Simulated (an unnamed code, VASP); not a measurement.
# K4Ta4HO12 in two plane-wave programs, part 2 of 3

Wanted: the spread between two codes on one cell, functional and k mesh.  The structure shown is the end of the unnamed-code relaxation below.

VASP 6.6.1 and the unnamed code.

So far: The structure; the unnamed code: relaxation, PBE.

## 3. VASP: electric field gradients, PBE

Level of this step: PBE; plane waves and PAW (Ta_pv, K_sv, O, H) (VASP).

The same cell, functional, mesh and smearing now go to VASP, with its own data sets and cutoff.

Lines of VASP's logs that name or quote its potential files are left out.

Input file INCAR:

```
SYSTEM = K4Ta4HO12
PREC = Accurate
ENCUT = 520
EDIFF = 1E-06
NELM = 100
ISMEAR = -1
SIGMA = 0.02
LREAL = Auto
ALGO = Fast
GGA = PE
NELECT = 152
NBANDS = 97
LORBIT = 11
LWAVE = .FALSE.
LCHARG = .FALSE.
NCORE = 4
ISIF = 2
LEFG = .TRUE.
LASPH = .TRUE.
```

Input file POSCAR:

```
K4Ta4HO12
1.0
   -3.9883000000      3.9883000000     -3.9883000000
    3.9883000000      3.9883000000      3.9883000000
    3.9883000000      3.9883000000     -3.9883000000
Ta K O H
4 4 12 1
Direct
    0.9965710260      0.9957597647      0.0116966643
    0.4853802633      0.9835125305      0.5101714432
    0.4930475844      0.4922367188      0.0117070750
    0.0066563325      0.5048037323      0.5101806047
    0.0034464549      0.5143632565      0.9825825179
    0.5046362944      0.4962501973      0.4994895890
    0.5045959675      0.9993591983      0.9964189638
    0.0025505558      0.9833980907      0.5144499395
    0.0072603191      0.2532898758      0.7399715762
    0.5065878674      0.2507867496      0.2429050837
    0.5070428264      0.7530700207      0.7399739997
    0.0066171347      0.7508117364      0.2429031821
    0.2560236294      0.2531967239      0.9911147411
    0.7766247971      0.2534219639      0.4702817676
    0.7558044901      0.7525763826      0.9919381420
    0.2602042906      0.7528168114      0.4873137442
    0.7620179643      0.0109457208      0.2436543400
    0.2659634611      0.0091928121      0.7393776184
    0.2457133166      0.4946403624      0.2436618573
    0.7517664658      0.4950040763      0.7393883447
    0.8989789586      0.2518132750      0.3495988056
```

Input file KPOINTS:

```
Automatic mesh
0
Gamma
2 2 2
0 0 0
```

The projector-augmented-wave data sets are Ta_pv, K_sv, O and H (PBE family, release 64).

Started as:

```
$ mpirun -np 4 vasp_std
```

The program printed:

```text
[banner, memory and clock lines left out]
running    4 mpi-ranks, on    1 nodes
 distrk:  each k-point on    4 cores,    1 groups
 distr:  one band on    4 cores,    1 groups

 POSCAR found type information on POSCAR TaK O H
 POSCAR found :  4 types and      21 ions
 LDA part: xc-table for (Slater+PW92), standard interpolation
 POSCAR, INCAR and KPOINTS ok, starting setup
 FFT: planning ... GRIDC
 FFT: planning ... GRID_SOFT
 FFT: planning ... GRID
 WAVECAR not read
 entering main loop
       N       E                     dE             d eps       ncg     rms          rms(c)
DAV:   1     0.145956539545E+04    0.14596E+04   -0.82391E+04  1552   0.158E+03
DAV:   2    -0.703978713641E+02   -0.15300E+04   -0.14749E+04  1805   0.469E+02
DAV:   3    -0.199680398186E+03   -0.12928E+03   -0.12826E+03  1935   0.131E+02
DAV:   4    -0.203188350385E+03   -0.35080E+01   -0.34967E+01  2136   0.213E+01
DAV:   5    -0.203371524330E+03   -0.18317E+00   -0.18308E+00  2464   0.327E+00BRMIX: very serious problems
 the old and the new charge density differ
 old charge density:   153.00000 new  152.00000
    0.693E+01
RMM:   6    -0.169976738231E+03    0.33395E+02   -0.12819E+02  1791   0.301E+01    0.287E+01
RMM:   7    -0.170507924668E+03   -0.53119E+00   -0.15078E+01  1992   0.939E+00    0.155E+01
RMM:   8    -0.170436418728E+03    0.71506E-01   -0.30844E+00  1847   0.557E+00    0.251E+00
RMM:   9    -0.170323680509E+03    0.11274E+00   -0.77339E-01  2104   0.224E+00    0.563E-01
RMM:  10    -0.170336307466E+03   -0.12627E-01   -0.16731E-01  2504   0.998E-01    0.461E-01
RMM:  11    -0.170337009764E+03   -0.70230E-03   -0.26592E-02  2600   0.498E-01    0.175E-01
RMM:  12    -0.170338160234E+03   -0.11505E-02   -0.12990E-02  2805   0.258E-01    0.748E-02
RMM:  13    -0.170338735454E+03   -0.57522E-03   -0.55384E-03  2925   0.153E-01    0.371E-02
RMM:  14    -0.170339036627E+03   -0.30117E-03   -0.29422E-03  2946   0.106E-01    0.202E-02
RMM:  15    -0.170339216493E+03   -0.17987E-03   -0.16714E-03  2916   0.744E-02    0.118E-02
RMM:  16    -0.170339302738E+03   -0.86245E-04   -0.77586E-04  2867   0.532E-02    0.659E-03
WARNING in EDDRMM: call to ZHEGV failed, returncode =   8  4     47
RMM:  17    -0.170339356775E+03   -0.54037E-04   -0.48286E-04  2689   0.391E-02    0.437E-03
WARNING in EDDRMM: call to ZHEGV failed, returncode =   8  4     48
WARNING in EDDRMM: call to ZHEGV failed, returncode =   8  4     56
WARNING in EDDRMM: call to ZHEGV failed, returncode =   8  4     58
WARNING in EDDRMM: call to ZHEGV failed, returncode =   8  4     59
RMM:  18    -0.170339382068E+03   -0.25292E-04   -0.22441E-04  2595   0.288E-02    0.323E-03
WARNING in EDDRMM: call to ZHEGV failed, returncode =   8  4     50
RMM:  19    -0.170339398356E+03   -0.16288E-04   -0.14576E-04  2565   0.216E-02    0.201E-03
WARNING in EDDRMM: call to ZHEGV failed, returncode =   6  3     50
WARNING in EDDRMM: call to ZHEGV failed, returncode =   6  3     45
RMM:  20    -0.170339406646E+03   -0.82903E-05   -0.71857E-05  2391   0.161E-02    0.198E-03
WARNING in EDDRMM: call to ZHEGV failed, returncode =   6  3     43
RMM:  21    -0.170339411860E+03   -0.52139E-05   -0.44564E-05  2230   0.123E-02    0.546E-04
WARNING in EDDRMM: call to ZHEGV failed, returncode =   6  3     51
WARNING in EDDRMM: call to ZHEGV failed, returncode =   8  4     64
WARNING in EDDRMM: call to ZHEGV failed, returncode =   6  3     42
WARNING in EDDRMM: call to ZHEGV failed, returncode =   6  3     43
RMM:  22    -0.170339414511E+03   -0.26515E-05   -0.24558E-05  2069   0.935E-03    0.106E-03
WARNING in EDDRMM: call to ZHEGV failed, returncode =   8  4     44
RMM:  23    -0.170339416287E+03   -0.17760E-05   -0.14985E-05  1955   0.733E-03    0.242E-04
WARNING in EDDRMM: call to ZHEGV failed, returncode =   6  3     52
RMM:  24    -0.170339417363E+03   -0.10762E-05   -0.89395E-06  1807   0.578E-03    0.734E-04
RMM:  25    -0.170339417854E+03   -0.49021E-06   -0.54099E-06  1689   0.469E-03
ion   1
     0.0000000     0.1682908     0.1226413     0.2116928     0.4139535    -0.0437824
     0.0000657     0.1682908     0.1226413     0.2116928     0.4139535    -0.0437824
     0.0000905     0.1682908     0.1226413     0.2116928     0.4139535    -0.0437824
     0.0001247     0.1682908     0.1226413     0.2116928     0.4139535    -0.0437824
     0.0001717     0.1682908     0.1226413     0.2116928     0.4139535    -0.0437825

     0.0000000     7.6667072     4.8926739     8.4852982    15.6008188   -35.3328380
     0.0000657     7.6609392     4.8890429     8.4804623    15.5912416   -35.2969142
     0.0000905     7.6581916     4.8873122     8.4781517    15.5867907   -35.2795524
     0.0001247     7.6540050     4.8846747     8.4746268    15.5800798   -35.2529404
     0.0001717     7.6476541     4.8806727     8.4692724    15.5700095   -35.2123227

ion   2
     0.0000000     0.4053223    -0.3502411     0.4454292     0.3991543     1.3415990
[...]
0.0000000     0.3684529     0.5829112    -9.5016133     1.8703513     2.7406444
     0.0000293     0.3684528     0.5829111    -9.5016099     1.8703508     2.7406437
     0.0000403     0.3684527     0.5829110    -9.5016077     1.8703505     2.7406433
     0.0000555     0.3684526     0.5829109    -9.5016039     1.8703500     2.7406425
     0.0000765     0.3684524     0.5829106    -9.5015975     1.8703491     2.7406412

ion  11
[...]
0.0000765     0.0080781     0.0009117    20.4060874    -0.7815555   -14.9980631

     0.0000000     0.0284078     0.0024652    68.5003337    -2.4629041   -49.3357742
     0.0000293     0.0284078     0.0024652    68.5003154    -2.4629035   -49.3357611
     0.0000403     0.0284078     0.0024652    68.5003032    -2.4629031   -49.3357524
     0.0000555     0.0284078     0.0024652    68.5002824    -2.4629023   -49.3357376
     0.0000765     0.0284077     0.0024652    68.5002474    -2.4629011   -49.3357126

ion  15
     0.0000000    -0.0056169     0.0064879     2.3309953     0.0361786     0.5181736
     0.0000293    -0.0056169     0.0064879     2.3309953     0.0361786     0.5181736
     0.0000403    -0.0056169     0.0064879     2.3309953     0.0361786     0.5181735
     0.0000555    -0.0056169     0.0064879     2.3309952     0.0361786     0.5181735
     0.0000765    -0.0056169     0.0064879     2.3309952     0.0361786     0.5181734

     0.0000000    -0.0147312     0.0176703    10.4805582     0.1252843     7.6114033
     0.0000293    -0.0147312     0.0176703    10.4805551     0.1252843     7.6114006
     0.0000403    -0.0147312     0.0176703    10.4805530     0.1252843     7.6113987
     0.0000555    -0.0147312     0.0176703    10.4805495     0.1252842     7.6113957
     0.0000765    -0.0147312     0.0176703    10.4805436     0.1252842     7.6113905

ion  16
     0.0000000    -0.0006004     0.0001038     1.2121238     0.0592933    -0.8073910
     0.0000293    -0.0006004     0.0001038     1.2121238     0.0592933    -0.8073910
     0.0000403    -0.0006004     0.0001038     1.2121237     0.0592933    -0.8073911
     0.0000555    -0.0006004     0.0001038     1.2121237     0.0592933    -0.8073911
     0.0000765    -0.0006004     0.0001038     1.2121236     0.0592933    -0.8073911

     0.0000000    -0.0012870     0.0002703     7.6261049     0.2222351     4.4698630
     0.0000293    -0.0012870     0.0002703     7.6261025     0.2222350     4.4698610
     0.0000403    -0.0012870     0.0002703     7.6261008     0.2222350     4.4698597
     0.0000555    -0.0012870     0.0002703     7.6260980     0.2222349     4.4698574
     0.0000765    -0.0012870     0.0002703     7.6260934     0.2222348     4.4698535

ion  17
     0.0000000    -0.6909858     0.2633481     1.8069068     0.3654115     0.7797255
     0.0000293    -0.6909858     0.2633481     1.8069067     0.3654115     0.7797255
     0.0000403    -0.6909858     0.2633481     1.8069067     0.3654115     0.7797255
     0.0000555    -0.6909858     0.2633481     1.8069067     0.3654115     0.7797255
     0.0000765    -0.6909858     0.2633481     1.8069066     0.3654115     0.7797256

     0.0000000    -1.9227710     0.7307405     9.1247377     0.9642057    -3.8689541
     0.0000293    -1.9227705     0.7307404     9.1247349     0.9642054    -3.8689523
     0.0000403    -1.9227702     0.7307403     9.1247331     0.9642053    -3.8689511
     0.0000555    -1.9227697     0.7307401     9.1247299     0.9642050    -3.8689491
     0.0000765    -1.9227688     0.7307397     9.1247246     0.9642046    -3.8689457

ion  18
     0.0000000     3.0941308     0.0785407     3.4873587     0.6678278     3.1475131
     0.0000293     3.0941308     0.0785407     3.4873587     0.6678278     3.1475131
     0.0000403     3.0941308     0.0785407     3.4873586     0.6678278     3.1475131
     0.0000555     3.0941307     0.0785407     3.4873586     0.6678278     3.1475131
     0.0000765     3.0941307     0.0785407     3.4873585     0.6678278     3.1475131

     0.0000000     8.5407926     0.1901466    13.8070361     1.8308796     3.0477360
     0.0000293     8.5407905     0.1901466    13.8070322     1.8308792     3.0477360
     0.0000403     8.5407891     0.1901465    13.8070296     1.8308789     3.0477361
     0.0000555     8.5407868     0.1901465    13.8070251     1.8308784     3.0477361
     0.0000765     8.5407828     0.1901464    13.8070176     1.8308775     3.0477362

ion  19
     0.0000000     0.6778244    -0.2610629     1.8127056     0.3654934     0.7729835
     0.0000293     0.6778244    -0.2610629     1.8127056     0.3654934     0.7729835
     0.0000403     0.6778244    -0.2610629     1.8127056     0.3654934     0.7729835
     0.0000555     0.6778244    -0.2610629     1.8127055     0.3654934     0.7729835
     0.0000765     0.6778244    -0.2610629     1.8127055     0.3654934     0.7729836

     0.0000000     1.8908756    -0.7239101     9.1414326     0.9642099    -3.8869917
     0.0000293     1.8908751    -0.7239100     9.1414298     0.9642097    -3.8869899
     0.0000403     1.8908748    -0.7239098     9.1414279     0.9642095    -3.8869887
     0.0000555     1.8908743    -0.7239096     9.1414247     0.9642092    -3.8869867
     0.0000765     1.8908734    -0.7239093     9.1414194     0.9642088    -3.8869833

ion  20
     0.0000000    -3.0890973    -0.0774200     3.4879019     0.6675550     3.1412154
     0.0000293    -3.0890973    -0.0774200     3.4879019     0.6675550     3.1412154
     0.0000403    -3.0890973    -0.0774200     3.4879018     0.6675550     3.1412154
     0.0000555    -3.0890972    -0.0774200     3.4879018     0.6675550     3.1412154
     0.0000765    -3.0890972    -0.0774200     3.4879017     0.6675550     3.1412154

     0.0000000    -8.5296141    -0.1868243    13.8087612     1.8303808     3.0297067
     0.0000293    -8.5296120    -0.1868242    13.8087573     1.8303804     3.0297068
     0.0000403    -8.5296106    -0.1868242    13.8087547     1.8303801     3.0297068
     0.0000555    -8.5296083    -0.1868242    13.8087502     1.8303796     3.0297069
     0.0000765    -8.5296043    -0.1868241    13.8087427     1.8303787     3.0297070

ion  21
     0.0000000    -0.0052365    -0.0000676    -4.7374699     0.2298339     8.6553430
     0.0000116    -0.0052365    -0.0000676    -4.7374699     0.2298339     8.6553430
     0.0000158    -0.0052365    -0.0000676    -4.7374699     0.2298339     8.6553430
     0.0000215    -0.0052365    -0.0000676    -4.7374699     0.2298339     8.6553430
     0.0000293    -0.0052365    -0.0000676    -4.7374699     0.2298339     8.6553430

     0.0000000    -0.0054777    -0.0000707    -4.9556985     0.2404211     9.0540460
     0.0000116    -0.0054777    -0.0000707    -4.9556984     0.2404211     9.0540460
     0.0000158    -0.0054777    -0.0000707    -4.9556984     0.2404211     9.0540460
     0.0000215    -0.0054777    -0.0000707    -4.9556984     0.2404211     9.0540459
     0.0000293    -0.0054777    -0.0000707    -4.9556984     0.2404211     9.0540459

   1 F= -.17033942E+03 E0= -.17033942E+03  d E =-.153644E-10
```

(Part 2 of 3 ends here.)

[Lines on the potential files, build, host, timing and source positions are cut from VASP's logs without a mark.]

[Logs are printed without paths, hosts, clocks, repeated set-up lines and the standing remarks that a program may print on its own settings, such as how far it seeks lower states.]

[Hosts, paths, dates, database ids (printed as entryN), source tags and the programs' standing remarks are cut or masked in the printed files.]
